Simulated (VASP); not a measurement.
# Converging a slab model of a single sheet of Te2Mo

Aim: find which settings matter for a slab model of a single sheet of Te2Mo, and what they cost.

Main program and level: VASP 6.6.1; PBEsol, no spin polarisation; plane waves and PAW (Te, Mo), in the first sound run; inputs show where later runs differ.

Most raw output is cut from this account.

### Step 1. Starting point

The cell holds 3 atoms: 2 Te and 1 Mo. Its edges and angles: a = 3.560 Å, b = 3.560 Å, c = 18.579 Å, α = 90.0°, β = 90.0°, γ = 120.0°. It derives from Te2Mo. 1 sheet cut from a layered arrangement of the crystal. Vacuum lies along c.

As a file:

```cif
data_structure
_symmetry_space_group_name_H-M 'P 1'
_symmetry_Int_Tables_number 1
_cell_length_a 3.5604
_cell_length_b 3.5604
_cell_length_c 18.5795
_cell_angle_alpha 90.000
_cell_angle_beta 90.000
_cell_angle_gamma 120.000
_cell_volume 203.97
loop_
_atom_site_label
_atom_site_type_symbol
_atom_site_fract_x
_atom_site_fract_y
_atom_site_fract_z
_atom_site_occupancy
Te1 Te 0.33333 0.66667 0.59633 1
Te2 Te 0.33333 0.66667 0.40367 1
Mo3 Mo 0.66667 0.33333 0.50005 1
```

### Step 2. The base run

The base run sets the number that all others are held against.

File INCAR:

```
SYSTEM = Te2Mo
PREC = Normal
ENCUT = 350
EDIFF = 1E-06
NELM = 120
ISMEAR = 0
SIGMA = 0.05
LREAL = .FALSE.
ALGO = Normal
GGA = PS
NBANDS = 15
LASPH = .TRUE.
LORBIT = 11
LWAVE = .FALSE.
LCHARG = .FALSE.
KPAR = 4
IDIPOL = 3
LDIPOL = .TRUE.
DIPOL = 0.5 0.5 0.5
LVHAR = .TRUE.
LVACPOTAV = .TRUE.
NEDOS = 1500
```

File POSCAR:

```
Te2Mo
1.0
    3.5603917380      0.0000000000      0.0000000000
   -1.7801958690      3.0833896920      0.0000000000
    0.0000000000      0.0000000000     18.5794796398
Te Mo
2 1
Direct
    0.3333333330      0.6666666670      0.5963288450
    0.3333333330      0.6666666670      0.4036711550
    0.6666666670      0.3333333330      0.5000483150
```

File KPOINTS:

```
Automatic mesh
0
Gamma
9 9 1
0 0 0
```

PAW data sets: Te and Mo (PBE family, release 64).

On the command line:

```bash
$ mpirun -np 4 vasp_std
```

Elapsed: 4 s, on 4 MPI ranks of Intel Xeon 6975P-C (Granite Rapids), shared host; peak memory 0.65 GiB.

This run has no spin polarisation, although Mo can carry a moment. The gap is read on the k-mesh alone, so it is an upper bound where the band edges lie off the mesh. The PAW data sets were made with PBE, which is usual practice but a small mismatch for other functionals. The data set Mo keeps the semicore shell frozen, which is cheaper and a little less accurate.

This step gave:

```
electronic cycles                                 : 23
electrons                                         : 18
free energy (TOTEN)                               : -19.60 eV
Fermi energy                                      : -0.5119 eV
metallic                                          : no
dipole moment                                     : 0, 0, 1.49e-4 e·Å
vacuum levels                                     : 4.271, 4.269 eV
ionisation potentials of the upper and lower face : 4.999, 4.997 eV
electron affinities of the upper and lower face   : 3.957, 3.955 eV
highest filled level below the vacuum             : 4.999 eV
gap on the k-mesh                                 : 1.042 eV
least direct gap on the k-mesh                    : 1.042 eV
```

Zero at the Fermi level. Table of planar average of the electrostatic potential by height:

height (Å), planar average of the electrostatic potential (eV) and a bar from the least value:
```
      0.0        4.8 ##############################
      0.5        4.8 ##############################
      1.0        4.8 ##############################
      1.5        4.8 ##############################
      2.0        4.8 ##############################
      2.5        4.8 ##############################
      3.0        4.8 ##############################
      3.5        4.8 ##############################
      4.0        4.8 ##############################
      4.5        4.8 ##############################
      5.0        4.7 ##############################
      5.5        4.5 ##############################
      6.0        3.8 #############################
      6.5        0.9 #########################
      7.0      -10.7 ##########
      7.5      -17.9 
      8.0      -11.6 ########
      8.5       -3.7 ###################
      9.0       -5.3 #################
      9.5       -5.5 ################
     10.0       -3.7 ###################
     10.5       -9.9 ###########
     11.0      -17.8 
     11.5      -12.6 #######
     12.0       -0.3 #######################
     12.5        3.6 ############################
     13.0        4.5 ##############################
     13.5        4.7 ##############################
     14.0        4.8 ##############################
     14.5        4.8 ##############################
     15.0        4.8 ##############################
     15.5        4.8 ##############################
     16.0        4.8 ##############################
     16.5        4.8 ##############################
     17.0        4.8 ##############################
     17.5        4.8 ##############################
     18.0        4.8 ##############################
```

Density of states in the PAW spheres, an atom over height of the layer and energy from the Fermi level.

Ten even steps from '0' (0.00 states/eV) to '9' (1.97 states/eV), each cell a mean:
```
000
000
050
292
252
484
141
141
252
232
343
010
121
232
111
000
000
000
000
000
000
000
```
Columns: height of the layer (Å) from 7.5 to 11.1; rows upwards: energy from the Fermi level (eV) from -7.9 to 0.5.

Force by atom:

```tsv
atom	x (eV/Å)	y (eV/Å)	z (eV/Å)	size
Te1	0.000	0.000	-0.201	0.201
Te2	0.000	0.000	0.220	0.220
Mo3	0.000	0.000	-0.019	0.019
```

The highest filled level lies 5.00 eV below the vacuum at the upper face.

The map of layer states is cut here 0.5 eV above the Fermi level, so it leaves out the states above that.

### Step 3. Another mesh, mesh points along a 3, k-mesh 3×3×1

The mesh decides how well the Fermi level or the band edge is found.

Edit INCAR of step 2 so:

```diff
@@ -15,3 +15,3 @@
 LCHARG = .FALSE.
-KPAR = 4
+NCORE = 4
 IDIPOL = 3
@@ -21,2 +21 @@
 LVACPOTAV = .TRUE.
-NEDOS = 1500
```

POSCAR is that of step 2.

File KPOINTS:

```
Automatic mesh
0
Gamma
3 3 1
0 0 0
```

On the command line:

```bash
$ mpirun -np 4 vasp_std
```

Elapsed: 2.2 s, on 4 MPI ranks; peak memory 0.41 GiB.

A gap read on the k-mesh alone can miss the band edges.

This step gave:

* electronic cycles: 22
* free energy (TOTEN): -19.73 eV
* Fermi energy: -0.3045 eV
* dipole moment: 0, 0, 1.73e-4 e·Å
* vacuum levels: 4.263, 4.26 eV
* ionisation potentials of the upper and lower face: 4.837, 4.834 eV
* electron affinities of the upper and lower face: 3.855, 3.852 eV
* highest filled level below the vacuum: 4.837 eV
* gap on the k-mesh: 0.9823 eV
* least direct gap on the k-mesh: 0.9823 eV

Force by atom:

```tsv
atom	x (eV/Å)	y (eV/Å)	z (eV/Å)	size
Te1	0.000	0.000	-0.374	0.374
Te2	0.000	0.000	0.392	0.392
Mo3	0.000	0.000	-0.019	0.019
```

Against the base run its depth below the vacuum changes by -0.16 eV and the energy by -42.2 meV an atom.

### Step 4. Another mesh, mesh points along a 6, k-mesh 6×6×1

Edit INCAR of step 3 so:

```diff
@@ -15,3 +15,3 @@
 LCHARG = .FALSE.
-NCORE = 4
+KPAR = 4
 IDIPOL = 3
```

POSCAR is that of step 3.

File KPOINTS:

```
Automatic mesh
0
Gamma
6 6 1
0 0 0
```

On the command line:

```bash
$ mpirun -np 4 vasp_std
```

Wall time 3.6 s (4 MPI ranks); peak memory 0.61 GiB; 12 s of CPU time.

Against the base run its depth below the vacuum changes by -0.00 eV and the energy by +0.7 meV an atom.

### Step 5. Another mesh, mesh points along a 12, k-mesh 12×12×1

INCAR is that of step 4.

POSCAR is that of step 4.

File KPOINTS:

```
Automatic mesh
0
Gamma
12 12 1
0 0 0
```

On the command line:

```bash
$ mpirun -np 4 vasp_std
```

Elapsed: 5 s, on 4 MPI ranks; peak memory 0.69 GiB.

Against the base run its depth below the vacuum changes by +0.00 eV and the energy by +0.0 meV an atom.

### Step 6. Comparing the runs

Times are for 4 MPI ranks of Intel Xeon 6975P-C (Granite Rapids), shared host. The runs compared:

```tsv
no.	mesh points along a	highest filled level below the vacuum (eV)	energy at zero smearing (eV)	time	memory (GiB)
1	3	4.837	-19.73	2.2 s	0.41
2	6	4.999	-19.60	3.6 s	0.61
3	12	4.999	-19.60	5 s	0.69
```

### Step 7. Another vacuum, vacuum width 5

Too little vacuum lets the faces of neighbouring images overlap, and too much only costs plane waves.

INCAR is that of step 5.

File POSCAR:

```
Te2Mo
1.0
    3.5603917380      0.0000000000      0.0000000000
   -1.7801958690      3.0833896920      0.0000000000
    0.0000000000      0.0000000000      8.5794796288
Te Mo
2 1
Direct
    0.3333333330      0.6666666670      0.7086070358
    0.3333333330      0.6666666670      0.2913929642
    0.6666666670      0.3333333330      0.5001046296
```

File KPOINTS:

```
Automatic mesh
0
Gamma
9 9 1
0 0 0
```

On the command line:

```bash
$ mpirun -np 4 vasp_std
```

Wall time 2 s (4 MPI ranks); peak memory 0.52 GiB; 6.1 s of CPU time.

This step gave:

```yaml
electronic_cycles: 15
free_energy_toten: -19.51 eV
fermi_energy: 4.539 eV
dipole_moment: 0, 0, 1.55e-4 e·Å
gap_on_the_k_mesh: 1.061 eV
least_direct_gap_on_the_k_mesh: 1.061 eV
```

Force by atom:

```tsv
atom	x (eV/Å)	y (eV/Å)	z (eV/Å)	size
Te1	0.000	0.000	-0.208	0.208
Te2	0.000	0.000	0.227	0.227
Mo3	0.000	0.000	-0.020	0.020
```

The program found no flat vacuum in this gap and printed no vacuum level, so no level below the vacuum can be given.

### Step 8. Another vacuum, vacuum width 8

INCAR is that of step 7.

File POSCAR:

```
Te2Mo
1.0
    3.5603917380      0.0000000000      0.0000000000
   -1.7801958690      3.0833896920      0.0000000000
    0.0000000000      0.0000000000     11.5794796288
Te Mo
2 1
Direct
    0.3333333330      0.6666666670      0.6545613336
    0.3333333330      0.6666666670      0.3454386664
    0.6666666670      0.3333333330      0.5000775223
```

KPOINTS is that of step 7.

On the command line:

```bash
$ mpirun -np 4 vasp_std
```

Wall time 2.4 s (4 MPI ranks); peak memory 0.53 GiB; 8.1 s of CPU time.

The program found no flat vacuum in this gap and printed no vacuum level, so no level below the vacuum can be given.

### Step 9. Another vacuum, vacuum width 24

INCAR is that of step 8.

File POSCAR:

```
Te2Mo
1.0
    3.5603917380      0.0000000000      0.0000000000
   -1.7801958690      3.0833896920      0.0000000000
    0.0000000000      0.0000000000     27.5794796288
Te Mo
2 1
Direct
    0.3333333330      0.6666666670      0.5648938935
    0.3333333330      0.6666666670      0.4351061065
    0.6666666670      0.3333333330      0.5000325484
```

KPOINTS is that of step 8.

On the command line:

```bash
$ mpirun -np 4 vasp_std
```

Wall time 5.2 s (4 MPI ranks); peak memory 0.75 GiB; 19 s of CPU time.

Against the base run its depth below the vacuum changes by +0.00 eV and the energy by +0.1 meV an atom.

### Step 10. The series together

Times are for 4 MPI ranks of Intel Xeon 6975P-C (Granite Rapids), shared host. Results by setting:

```tsv
no.	vacuum width	electronic cycles	free energy (TOTEN) (eV)	pressure (GPa)	VBM (eV)	CBM (eV)	time	memory (GiB)
1	5	15	-19.51	-2.155	4.261	5.322	2 s	0.52
2	8	17	-19.60	-1.836	1.857	2.900	2.4 s	0.53
3	24	23	-19.60	-0.7734	-2.122	-1.079	5.2 s	0.75
```

### Step 11. A lower cutoff, ENCUT 210

A lower cutoff is cheaper, and the test is whether a potential difference survives it better than the total energy.

Edit INCAR of step 9 so:

```diff
@@ -2,3 +2,3 @@
 PREC = Normal
-ENCUT = 350
+ENCUT = 210
 EDIFF = 1E-06
```

File POSCAR:

```
Te2Mo
1.0
    3.5603917380      0.0000000000      0.0000000000
   -1.7801958690      3.0833896920      0.0000000000
    0.0000000000      0.0000000000     18.5794796398
Te Mo
2 1
Direct
    0.3333333330      0.6666666670      0.5963288450
    0.3333333330      0.6666666670      0.4036711550
    0.6666666670      0.3333333330      0.5000483150
```

KPOINTS is that of step 9.

On the command line:

```bash
$ mpirun -np 4 vasp_std
```

The job ended after 3 s (4 MPI ranks; peak memory 0.51 GiB).

Numbers from this step:

- electronic cycles: 22
- free energy (TOTEN): -19.59 eV
- Fermi energy: -0.4753 eV
- vacuum levels: 4.267, 4.264 eV
- ionisation potentials of the upper and lower face: 4.994, 4.991 eV
- electron affinities of the upper and lower face: 3.952, 3.949 eV
- highest filled level below the vacuum: 4.994 eV
- gap on the k-mesh: 1.043 eV
- least direct gap on the k-mesh: 1.043 eV

Against the base run its depth below the vacuum changes by -0.00 eV and the energy by +4.5 meV an atom.

### Step 12. A lower cutoff, ENCUT 280

Edit INCAR of step 11 so:

```diff
@@ -2,3 +2,3 @@
 PREC = Normal
-ENCUT = 210
+ENCUT = 280
 EDIFF = 1E-06
```

POSCAR is that of step 11.

KPOINTS is that of step 11.

On the command line:

```bash
$ mpirun -np 4 vasp_std
```

Run time: 3.6 s. Hardware: 4 MPI ranks; peak memory 0.57 GiB; 12 s of CPU time.

This step gave:

| Quantity | Value |
| --- | --- |
| electronic cycles | 23 |
| Fermi energy | -0.476 eV |
| vacuum levels | 4.27, 4.268 eV |
| ionisation potentials of the upper and lower face | 4.999, 4.997 eV |
| electron affinities of the upper and lower face | 3.957, 3.955 eV |
| highest filled level below the vacuum | 4.999 eV |
| gap on the k-mesh | 1.042 eV |
| least direct gap on the k-mesh | 1.042 eV |

Against the base run its depth below the vacuum changes by -0.00 eV and the energy by +1.7 meV an atom.

### Step 13. Another smearing width, SIGMA 0.02

The width trades sharpness at the Fermi level against the mesh needed.

Edit INCAR of step 12 so:

```diff
@@ -2,3 +2,3 @@
 PREC = Normal
-ENCUT = 280
+ENCUT = 350
 EDIFF = 1E-06
@@ -6,3 +6,3 @@
 ISMEAR = 0
-SIGMA = 0.05
+SIGMA = 0.02
 LREAL = .FALSE.
```

POSCAR is that of step 12.

KPOINTS is that of step 12.

On the command line:

```bash
$ mpirun -np 4 vasp_std
```

Elapsed: 4 s, on 4 MPI ranks; peak memory 0.66 GiB.

This step gave:

```yaml
free_energy_toten: -19.60 eV
fermi_energy: -0.6115 eV
vacuum_levels: 4.271, 4.269 eV
```

Against the base run its depth below the vacuum changes by +0.00 eV and the energy by +0.0 meV an atom.

### Step 14. Another smearing width, SIGMA 0.4

Edit INCAR of step 13 so:

```diff
@@ -6,3 +6,3 @@
 ISMEAR = 0
-SIGMA = 0.02
+SIGMA = 0.4
 LREAL = .FALSE.
```

POSCAR is that of step 13.

KPOINTS is that of step 13.

On the command line:

```bash
$ mpirun -np 4 vasp_std
```

It took 4 s on 4 MPI ranks; peak memory 0.64 GiB.

Numbers from this step:

| Property | Result |
| --- | --- |
| energy at zero smearing | -19.60 eV |
| Fermi energy | -0.1933 eV |
| ionisation potentials of the upper and lower face | 5.000, 4.998 eV |
| electron affinities of the upper and lower face | 3.956, 3.954 eV |
| highest filled level below the vacuum | 5.000 eV |
| gap on the k-mesh | 1.044 eV |
| least direct gap on the k-mesh | 1.044 eV |

Against the base run its depth below the vacuum changes by +0.00 eV and the energy by +0.7 meV an atom.

### Step 15. Another level, functional LDA, disp none

This step: LDA, no spin polarisation; plane waves and PAW (Te, Mo) (VASP 6.6.1).

Beside the numerical settings stands the choice of exchange and correlation.

Edit INCAR of step 14 so:

```diff
@@ -6,6 +6,6 @@
 ISMEAR = 0
-SIGMA = 0.4
+SIGMA = 0.05
 LREAL = .FALSE.
 ALGO = Normal
-GGA = PS
+GGA = CA
 NBANDS = 15
```

POSCAR is that of step 14.

KPOINTS is that of step 14.

On the command line:

```bash
$ mpirun -np 4 vasp_std
```

Run time: 3 s. Hardware: 4 MPI ranks; peak memory 0.6 GiB.

The PAW data sets were made with PBE, though LDA sets exist; this is a small mismatch.

This step gave:

```
free energy (TOTEN)                               : -20.50 eV
Fermi energy                                      : -0.689 eV
vacuum levels                                     : 4.295, 4.292 eV
ionisation potentials of the upper and lower face : 5.207, 5.204 eV
electron affinities of the upper and lower face   : 4.165, 4.162 eV
highest filled level below the vacuum             : 5.207 eV
gap on the k-mesh                                 : 1.041 eV
least direct gap on the k-mesh                    : 1.041 eV
```

Force by atom:

```tsv
atom	x (eV/Å)	y (eV/Å)	z (eV/Å)	size
Te1	0.000	0.000	-0.370	0.370
Te2	0.000	0.000	0.389	0.389
Mo3	0.000	0.000	-0.019	0.019
```

Against the base run its depth below the vacuum changes by +0.21 eV.

### Step 16. Another level, functional PBE, disp none

This step: PBE, no spin polarisation; plane waves and PAW (Te, Mo) (VASP 6.6.1).

Edit INCAR of step 15 so:

```diff
@@ -9,3 +9,3 @@
 ALGO = Normal
-GGA = CA
+GGA = PE
 NBANDS = 15
```

POSCAR is that of step 15.

KPOINTS is that of step 15.

On the command line:

```bash
$ mpirun -np 4 vasp_std
```

The job ended after 4 s (4 MPI ranks; peak memory 0.63 GiB).

(Continued in part 2 of 2.)

[Lines on the potential files, build, host, timing and source positions are cut from VASP's logs without a mark.]

[Logs are printed without paths, hosts, clocks, repeated set-up lines and the standing remarks that a program may print on its own settings, such as how far it seeks lower states.]

[Hosts, paths, dates, database ids (printed as entryN), source tags and the programs' standing remarks are cut or masked in the printed files.]

[Runs that stopped without an error message from VASP are left out.]

[In band tables of VASP the shares of atoms and orbitals are scaled to a sum of 1 inside the atoms' spheres.]
